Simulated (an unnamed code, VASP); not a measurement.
Sc2C in VASP and in the unnamed code

```xyz
3
Lattice="3.2840 0.0000 0.0000 -1.6420 2.8440 0.0000 0.0000 0.0000 30.9232" Properties=species:S:1:pos:R:3 pbc="T T T"
Sc    0.0000    1.8960   14.2006
Sc    1.6420    0.9480   16.7226
C     0.0000    0.0000   15.4616
```

Alike in both runs: task single point; functional PBE; dispersion D3(BJ); k mesh 15 × 15 × 1; occupations gaussian, width 0.1 eV; no spin polarisation.

|  | VASP | unnamed code |
| --- | --- | --- |
| version | VASP 6.6.1 | unnamed code |
| potentials or method | VASP PAW PBE potentials, release 64 (Sc_sv, C) | scalar-relativistic, plane waves, PAW |
| plane-wave cutoff (eV) | 520 | 420 |
| valence electrons in the cell | 26 | 26 |

VASP gave:

- gap on the k mesh at the Fermi level (eV): none
- rms of the force components (eV/Å): 0.265
- work function, face that differs most (eV): 4.11

Task: Estimate the unnamed code's values.

Result: gap on the k mesh at the Fermi level (eV): none; rms of the force components (eV/Å): 0.290; work function, face that differs most (eV): 4.12.

A gap of «none» marks a metal or a gap that the smearing closes. The functional is the same, so the differences come from potentials, cutoffs and numerics.

Cost of the runs:

|  | VASP | unnamed code |
| --- | --- | --- |
| wall time | not given | 3.4 s |
| run on | 1 core | 1 thread |
| processor | Intel Xeon 6975P-C (Granite Rapids) | AMD EPYC 9R45 (Zen 5) |
| launch command | `mpirun -np 1 vasp_std > vasp.out` | `dft run input.yaml --threads 1 --pin off --max-ram 3072MiB --backend cpu --events-out ev --progress --plain --runs-dir out` |

Each time is that of a single run on a host shared with other jobs, which can slow it. A run may also have computed things that aren't shown. The unnamed code was a development build. These times show the scale of the cost.
